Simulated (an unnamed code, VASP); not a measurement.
# Cross-check of GeSe between VASP and the unnamed code

One calculation is typed for both programs; each brings its own data sets. How far apart do they land? Of the first pair: The structure shown is the start of the unnamed-code relaxation below; VASP solves that cell, so the two are compared at the walk's first step.

Calculated with the unnamed code; plane waves, with VASP 6.6.1 beside it; PBE with D3(BJ).

## 1. Set-up

The structure is orthorhombic, space group Pnma (No. 62). Conventional cell: a = 10.908 Å, b = 3.838 Å, c = 4.563 Å, α = 90.00°, β = 90.00°, γ = 90.00°. Nearest to Ge lie 3 Se at 2.59 to 2.60 Å. Nearest to Se lie 3 Ge at 2.59 to 2.60 Å. Farther neighbours and most contacts between anions are not listed.

## 2. The unnamed code: relaxation, PBE with D3(BJ)

The unnamed code runs on its PAW soft_1 files.

The two programs are compared at the cell with which this relaxation starts, whose forces are those of its first step.

Input file input.yaml:

```yaml
crystal:
  lattice:
    - [10.9083384713, 0.0, 0.0]
    - [0.0, 3.8377835154, 0.0]
    - [0.0, 0.0, 4.5631408076]
  atoms:
    - { symbol: Ge, position: [0.1218149608, 0.75, 0.880612319] }
    - { symbol: Ge, position: [0.6218149608, 0.75, 0.619387681] }
    - { symbol: Ge, position: [0.3781850392, 0.25, 0.380612319] }
    - { symbol: Ge, position: [0.8781850392, 0.25, 0.119387681] }
    - { symbol: Se, position: [0.8540215005, 0.75, 0.5007985335] }
    - { symbol: Se, position: [0.3540215005, 0.75, -0.0007985335] }
    - { symbol: Se, position: [0.6459784995, 0.25, 1.0007985335] }
    - { symbol: Se, position: [0.1459784995, 0.25, 0.4992014665] }
kpoints:
  mp_grid: { grid: [4, 8, 8] }
hamiltonian:
  xc: pbe
  dispersion: d3bj
  pseudopotentials: { kind: paw, paw: { folder: soft_1 } }
scf:
  occupations: { method: gaussian, width: 0.02 }
output:
  forces: true
  stress: true
  eigenvalues: true
relax:
  adjacent_minimum: "off"
  f_tol: 0.001
  max_steps: 60
  cell: { stress_tol: 0.01, fix: [c, angles] }
```

On the command line:

```
dft run input.yaml --threads 8 --pin off --max-ram 16384MiB --backend cpu --events-out ev --progress --plain --runs-dir out
```

Numbers of over 12 decimals in the logs are rounded to 6 here.

Log:

```text
Engine: dft, aarch64-unknown-linux-gnu
Pseudopotentials: kind: paw
Pseudopotential: Ge, paw, valence charge 14, recommended cutoff 420 eV (normal), soft_1/Ge.paw
Pseudopotential: Se, paw, valence charge 16, recommended cutoff 420 eV (normal), soft_1/Se.paw
Functional definition: PBE
  parameter kappa = 0.804
  parameter beta = 0.066725
  exchange = pbe_x(kappa = kappa, mu = beta*pi^2/3)
  correlation = pbe_c(beta = beta)
Crystal: 8 atoms, lattice volume = 191.031 Å³
Basis set: ecut = 420 eV, 3735 PW (Γ), exchange–correlation on 150×54×64 points (8 copies of the dense FFT grid, shifted against one another)
Bands: 72, of which v1, the nominal top of the filled ones, is band 60 counted from 1 (59 counted from 0)
Symmetry: 8 space group operations
Space group: Pnma (ITA 62), of the structure as read, at distance tolerance 5.8e-5 Å
k-points: 75 of 256
Non-local potential: Ge, projectors of the file, l = 0: 2, l = 1: 2, l = 2: 3, l = 3: 1
Non-local potential: Se, projectors of the file, l = 0: 2, l = 1: 2, l = 2: 3, l = 3: 1
PAW form: soft (Blöchl's): semilocal exchange-correlation on the pseudo side does not see the compensation charge
PAW one-centre angular grid: Ge, 590 points (default); XC on 64 Gauss nodes
PAW one-centre angular grid: Se, 590 points (default); XC on 64 Gauss nodes
Initial density: superposition of atomic densities (chi_scale 0.1, normalization cell, long waves kept (reshape's long-wave potential 0.02 eV rms))
Initial wavefunctions: pseudopotential atomic-orbital guess
Functional: x = pbe(κ = 0.804, μ = 0.219515), c = pbe(β = 0.066725)
SCF iter   1: F=—  HF=-39061.955485 eV  |F-HF|=—  |Δ(HF+E_count)|=         —  Δρ=3.63e-2  dr2=3.53e0  ethr=3.10e-3  ⟨swp⟩=6.1  Hψ=17447  notcnv=0
preconditioner: auto → Resta (q_TF=auto, 2.525 Å⁻¹)  ε∞=4.6  [insulator: Δε(μ)=0.684 eV  Ē_g=8.896 eV  σ=0.020 eV  W_gap=1.00  n_scr=56 (ndim 8)  ℏωp=17.0 eV  f_vac=0.000  D(μ)=0.00/eV (n_scr^D=0)  ε∞_Penn≈4.6]
SCF iter   2: F=—  HF=-39061.217787 eV  |F-HF|=—  |Δ(HF+E_count)|=   7.38e-1  Δρ=1.88e-2  dr2=9.71e-1  ethr=2.94e-3  ⟨swp⟩=2.0  Hψ=6702  notcnv=0  defer=423
SCF iter   3: F=—  HF=-39060.977469 eV  |F-HF|=—  |Δ(HF+E_count)|=   2.40e-1  Δρ=3.63e-3  dr2=3.40e-2  ethr=8.09e-4  ⟨swp⟩=3.5  Hψ=8561  notcnv=0  defer=423
SCF iter   4: F=—  HF=-39060.954999 eV  |F-HF|=—  |Δ(HF+E_count)|=   2.25e-2  Δρ=1.64e-3  dr2=5.30e-3  ethr=2.84e-5  ⟨swp⟩=3.0  Hψ=9023  notcnv=0  defer=423
SCF iter   5: F=—  HF=-39060.957350 eV  |F-HF|=—  |Δ(HF+E_count)|=   2.35e-3  Δρ=3.07e-4  dr2=2.42e-4  ethr=4.42e-6  ⟨swp⟩=3.0  Hψ=8454  notcnv=0  defer=423
SCF iter   6: F=—  HF=-39060.957487 eV  |F-HF|=—  |Δ(HF+E_count)|=   1.36e-4  Δρ=1.17e-4  dr2=2.54e-5  ethr=2.02e-7  ⟨swp⟩=2.0  Hψ=9477  notcnv=0  defer=423
SCF iter   7: F=—  HF=-39060.957544 eV  |F-HF|=—  |Δ(HF+E_count)|=   5.77e-5  Δρ=3.59e-5  dr2=2.92e-6  ethr=2.12e-8  ⟨swp⟩=2.0  Hψ=9896  notcnv=0  defer=423
SCF iter   8: F=—  HF=-39060.957546 eV  |F-HF|=—  |Δ(HF+E_count)|=   1.94e-6  Δρ=1.09e-5  dr2=1.98e-7  ethr=2.43e-9  ⟨swp⟩=2.0  Hψ=9477  notcnv=0  defer=423
SCF iter   9: F=-39060.957547 eV  HF=-39060.957546 eV  |F-HF|=8.42e-9  |Δ(HF+E_count)|=   3.38e-7  Δρ=1.86e-6  dr2=6.56e-9  ethr=8.33e-11  ⟨swp⟩=10.1  Hψ=23225  notcnv=0
SCF 1 converged in 9 iterations: F = -39060.957547 eV  dr2 = 6.56e-9
  greatest PAW one-centre occupation: 1.000 electrons in one spin orbital (limit 2), on the Se atom at site 6 (counted from 0), in its partial waves of l = 2
relax step   1: F+E_penalty+E_count = -39060.95754650 eV  Δ(F+E_penalty+E_count) = +0.000e0 eV  max|allowed force component| = 7.281e-2 eV/Å  Δτ_max = 0.0000 Å  P = -0.932 GPa  Ω = 191.031 Å³  fix = [c, alpha, beta, gamma]  reactions: c -1.559 GPa  (9 SCF iters, dr2 threshold 1.00e-7 eV, accepted)
Crystal: 8 atoms, lattice volume = 187.533 Å³
Basis set: ecut = 420 eV, 3683 PW (Γ), exchange–correlation on 150×54×64 points (8 copies of the dense FFT grid, shifted against one another)
Initial density: handed on by an earlier stage of this run
Initial wavefunctions: those handed on with the density
iter 1 solved again at ethr=5.81e-6 eV; its pass at ethr=3.10e-3 eV (dr2=6.97e-3 eV) is discarded
SCF iter   1: F=—  HF=-39060.957123 eV  |F-HF|=—  |Δ(HF+E_count)|=         —  Δρ=1.61e-3  dr2=6.82e-3  ethr=5.81e-6  ⟨swp⟩=2.8  Hψ=24081  notcnv=0
preconditioner: auto → Resta (q_TF=auto, 2.533 Å⁻¹)  ε∞=4.5  [insulator: Δε(μ)=0.905 eV  Ē_g=9.154 eV  σ=0.020 eV  W_gap=1.00  n_scr=56 (ndim 8)  ℏωp=17.1 eV  f_vac=0.001  D(μ)=0.00/eV (n_scr^D=0)  ε∞_Penn≈4.5]
SCF iter   2: F=—  HF=-39060.955622 eV  |F-HF|=—  |Δ(HF+E_count)|=   1.50e-3  Δρ=7.18e-4  dr2=1.08e-3  ethr=5.68e-6  ⟨swp⟩=2.0  Hψ=6901  notcnv=0
SCF iter   3: F=—  HF=-39060.955418 eV  |F-HF|=—  |Δ(HF+E_count)|=   2.04e-4  Δρ=2.15e-4  dr2=1.03e-4  ethr=8.97e-7  ⟨swp⟩=2.2  Hψ=10495  notcnv=0
[...]
SCF 7 converged in 6 iterations: F = -39060.962091 eV  dr2 = 3.75e-13
relax step   7: F+E_penalty+E_count = -39060.96209128 eV  Δ(F+E_penalty+E_count) = +1.575e-4 eV  max|allowed force component| = 7.732e-4 eV/Å  Δτ_max = 0.0000 Å  P = -0.265 GPa  Ω = 189.747 Å³  fix = [c, alpha, beta, gamma]  reactions: c -0.790 GPa  stress off target by 3.95e-3 GPa on what of the cell is left free  SCF on the basis re-selected at this cell (its energy is not comparable with the rows above)  (6 SCF iters)
basis re-selected at this cell: Δ(F+E_penalty+E_count) = +1.575e-4 eV, ΔP = +0.000 GPa vs the last step (what re-selecting the basis moved, of the pressure what is left beyond the Pulay correction that the steps carried, after the strain that the cell walked since its last selection, with what the two solves' SCF thresholds leave and, on support functions, any second-order correction that the steps lacked; it is no m [...]
dispersion: the relaxed geometry stands within reach of a switch of an atom's C6, across which e_disp changes (each atom's share, over what another start of this relaxation can change, by strains that relax.cell.fix and crystal.periodic leave, which move a neighbour at the mean distance by 0.05 Å at the most, and each atom moved with its periodic images by 0.025 Å at the most, and none along a coordinate that relax.constraints holds: site 0 (Ge), some 0.03 eV, crossed with nearer neighbours; site 1 (Ge), some 0.03 eV, crossed with nearer neighbours; site 2 (Ge), some 0.03 eV, crossed with nearer neighbours; [rest of the remark cut]
SCF converged after 6 iterations
Free energy (F): -39060.962091 eV
Harris-Foulkes:  -39060.962091 eV  (|F-HF|=1.46e-11)
Internal energy: -39060.962091 eV  (E = F + TS)
E sigma→0 (E₀):  -39060.962091 eV
Fermi energy:    8.320836 eV
--- Per-component energies (eV) ---
  E_band       = -2153.932717
  E_kinetic    = 805.367074
  E_local      = -19062.592532  (includes V_loc(G=0)·N_el)
  E_nonlocal   = -566.136141
  E_hartree    = 9582.728216
  E_xc         = -627.782657
  E_vxc        = -621.468097  (∫ρ·V_xc dr)
  E_paw        = -16548.872261  (= ΣΔE_a)
  E_vpaw       = -1874.558012  (= ΣTr[D̂ρ^β])
  E_aug_tail   = -0.001460  (compensation charges beyond the density's cutoff)
  E_ewald      = -12640.821043
  E_disp       = -2.851288  (pairwise vdW)
  E_smearing   = -0.000000  (= −TS)
  E_closure    = 0.000000  (closes the sum)
  Σ components = -39060.962091   (vs F -39060.962091, Δ=0.00e0)
--- Forces (eV/Å), atoms counted from 1 ---
  atom   1  Ge    -0.00013354     0.00000000     0.00059682
  atom   2  Ge    -0.00013354    -0.00000000    -0.00059682
  atom   3  Ge     0.00013354     0.00000000     0.00059682
  atom   4  Ge     0.00013354    -0.00000000    -0.00059682
  atom   5  Se    -0.00077320     0.00000000     0.00076873
  atom   6  Se    -0.00077320    -0.00000000    -0.00076873
  atom   7  Se     0.00077320     0.00000000     0.00076873
  atom   8  Se     0.00077320    -0.00000000    -0.00076873
  max |Σ_I F_I| component: 2.17e-19 eV/Å
--- Stress (GPa, compression-positive) ---
       -0.000672       0.000000       0.000000
        0.000000      -0.003950      -0.000000
        0.000000      -0.000000      -0.789632
  P = ⅓ Tr σ = -0.2648 GPa (-2.648 kbar)
--- Band table (eV; the first three rows and the last of 75) ---
  k-point 0: bands = [... 56 lower, 6.7220, 7.0120, 7.0795, 7.8605, 8.8330, 10.5558, 10.5840, 10.6702, ... 8 higher]
  k-point 1: bands = [... 56 lower, 6.7092, 6.7492, 7.2873, 7.8328, 8.8578, 10.1835, 10.6318, 10.7171, ... 8 higher]
  k-point 2: bands = [... 56 lower, 6.6404, 6.8834, 7.6395, 7.7701, 9.1162, 9.4364, 10.0824, 10.4973, ... 8 higher]
  k-point 74: bands = [... 56 lower, 6.5821, 6.5821, 6.5821, 6.5821, 10.5211, 10.5211, 10.5211, 10.5211, ... 8 higher]
--- Relaxed structure (6 steps of the walk, 5 accepted, 1 SCFs on fresh bases) ---
  F+E_penalty+E_count = -39060.96209128 eV   max|allowed force component| = 7.732e-4 eV/Å   (the final SCF, on the basis selected at the relaxed cell)
  cell:  # Å, volume = 189.7475 Å³
    - [10.883187, 0.0, 0.0]
    - [0.0, 3.820816, 0.0]
    - [0.0, 0.0, 4.5631408076]
  atoms:
    - { symbol: Ge, position: [0.121205, 0.750000, 0.878018] }
    - { symbol: Ge, position: [0.621205, 0.750000, 0.621982] }
    - { symbol: Ge, position: [0.378795, 0.250000, 0.378018] }
    - { symbol: Ge, position: [0.878795, 0.250000, 0.121982] }
    - { symbol: Se, position: [0.853757, 0.750000, 0.500147] }
    - { symbol: Se, position: [0.353757, 0.750000, -0.00014729] }
    - { symbol: Se, position: [0.646243, 0.250000, 1.000147] }
    - { symbol: Se, position: [0.146243, 0.250000, 0.499853] }
```

The job ended after 2.1 min (8 threads of Arm Neoverse N1, shared host; peak memory 1.4 GiB).

In the SCF lines HF is the Harris–Foulkes energy and dr2 the Hartree energy of the density residual, in eV; the loop may stop once dr2 is under the threshold and the program's other checks hold. Hψ counts applications of the Hamiltonian.

## 3. VASP: single point, PBE with D3(BJ), start cell, pair 1

The same cell, functional, mesh and smearing now go to VASP, with its own data sets.

Lines of VASP's logs that name or quote its potential files are left out.

Input file INCAR:

```
SYSTEM = GeSe
PREC = Accurate
ENCUT = 410
EDIFF = 1E-06
NELM = 120
ISMEAR = 0
SIGMA = 0.02
LREAL = .FALSE.
ALGO = Normal
GGA = PE
IVDW = 12
NBANDS = 49
LORBIT = 11
LWAVE = .FALSE.
LCHARG = .FALSE.
ISIF = 2
LASPH = .TRUE.
GGA_COMPAT = .FALSE.
EFERMI = MIDGAP
KPAR = 2
```

Input file POSCAR:

```
GeSe
1.0
   10.9083380000      0.0000000000      0.0000000000
    0.0000000000      3.8377840000      0.0000000000
    0.0000000000      0.0000000000      4.5631410000
Ge Se
4 4
Direct
    0.1218149823      0.7500000000      0.8806122800
    0.6218149823      0.7500000000      0.6193876104
    0.3781850177      0.2500000000      0.3806123896
    0.8781851094      0.2500000000      0.1193877200
    0.8540215751      0.7500000000      0.5007984632
    0.3540214834      0.7500000000      0.9992014273
    0.6459785166      0.2500000000      0.0007985727
    0.1459785166      0.2500000000      0.4992015368
```

Input file KPOINTS:

```
Automatic mesh
0
Gamma
4 8 8
0 0 0
```

PAW data sets: Ge_d and Se (PBE family, release 64).

On the command line:

```
mpirun -np 2 vasp_std
```

Log:

```text
[banner, memory and clock lines left out]
running    2 mpi-ranks, on    1 nodes
 distrk:  each k-point on    1 cores,    2 groups
 distr:  one band on    1 cores,    1 groups

 POSCAR found type information on POSCAR GeSe
 POSCAR found :  2 types and       8 ions
 LDA part: xc-table for (Slater+PW92), standard interpolation
 POSCAR, INCAR and KPOINTS ok, starting setup
 FFT: planning ... GRIDC
 FFT: planning ... GRID_SOFT
 FFT: planning ... GRID
 WAVECAR not read
 entering main loop
       N       E                     dE             d eps       ncg     rms          rms(c)
DAV:   1     0.821956604211E+03    0.82196E+03   -0.32347E+04  9284   0.303E+03
DAV:   2     0.124567794284E+03   -0.69739E+03   -0.66977E+03  7358   0.842E+02
DAV:   3    -0.228027635567E+02   -0.14737E+03   -0.14110E+03  8623   0.207E+02
DAV:   4    -0.339097230243E+02   -0.11107E+02   -0.10963E+02  8826   0.641E+01
DAV:   5    -0.342281759195E+02   -0.31845E+00   -0.31769E+00  8512   0.113E+01    0.654E+00
DAV:   6    -0.338640713140E+02    0.36410E+00   -0.71014E-01 10273   0.453E+00    0.407E+00
DAV:   7    -0.338563454706E+02    0.77258E-02   -0.28642E-01  9267   0.192E+00    0.120E+00
DAV:   8    -0.338547471855E+02    0.15983E-02   -0.27996E-02  9850   0.129E+00    0.219E-01
DAV:   9    -0.338551601115E+02   -0.41293E-03   -0.41624E-03  8696   0.488E-01    0.809E-02
DAV:  10    -0.338552401650E+02   -0.80054E-04   -0.41874E-04  8553   0.986E-02    0.330E-02
DAV:  11    -0.338552741340E+02   -0.33969E-04   -0.63222E-05  9578   0.585E-02    0.127E-02
DAV:  12    -0.338552705345E+02    0.35994E-05   -0.11912E-05  7566   0.188E-02    0.331E-03
DAV:  13    -0.338552711243E+02   -0.58980E-06   -0.25581E-06  6213   0.894E-03
   1 F= -.36696778E+02 E0= -.36696778E+02  d E =0.000000E+00
```

(Part 1 of 2 ends here.)

[Lines on the potential files, build, host, timing and source positions are cut from VASP's logs without a mark.]

[Logs are printed without paths, hosts, clocks, repeated set-up lines and the standing remarks that a program may print on its own settings, such as how far it seeks lower states.]

[Hosts, paths, dates, database ids (printed as entryN), source tags and the programs' standing remarks are cut or masked in the printed files.]

[VASP runs that did not converge can be left out without a line of their own.]
